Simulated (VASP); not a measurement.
# LaAl2Ge2: band structure with PBE+D4

LaAl2Ge2:

```xyz
5
Lattice="4.2970 0.0000 0.0000 -2.1485 3.7213 0.0000 0.0000 0.0000 7.0130" Properties=species:S:1:pos:R:3 pbc="T T T"
La    0.0000    0.0000    0.0000
Ge    2.1485    1.2404    5.1060
Ge    0.0000    2.4809    1.9070
Al    2.1485    1.2404    2.5338
Al    0.0000    2.4809    4.4792
```

| Item | Value |
| --- | --- |
| Program | VASP 6.6.1 |
| Task | band structure |
| Functional | PBE |
| Dispersion | D4 |
| Potentials or basis | VASP PAW PBE potentials, release 64 (La, Ge_d, Al) |
| Cutoff | 520 eV |
| k mesh | 5 × 5 × 3 |
| Occupations | methfessel-paxton, width 0.2 eV |
| Spin | spin-orbit coupling, no magnetisation |
| Further INCAR settings | ALGO = Normal; EDIFF = 1.00e-06; ISYM = 0 |

```yaml
Dispersion_energy_per_atom: -0.326 eV
```

Run time: 11 min on 1 thread of AMD EPYC 9R45 96-Core Processor (Zen 5), on a shared host, peak memory 0.65 GiB.

Caveat: the log is that of the step along the path at fixed density, whose energy, stress, charges and moments have no meaning.
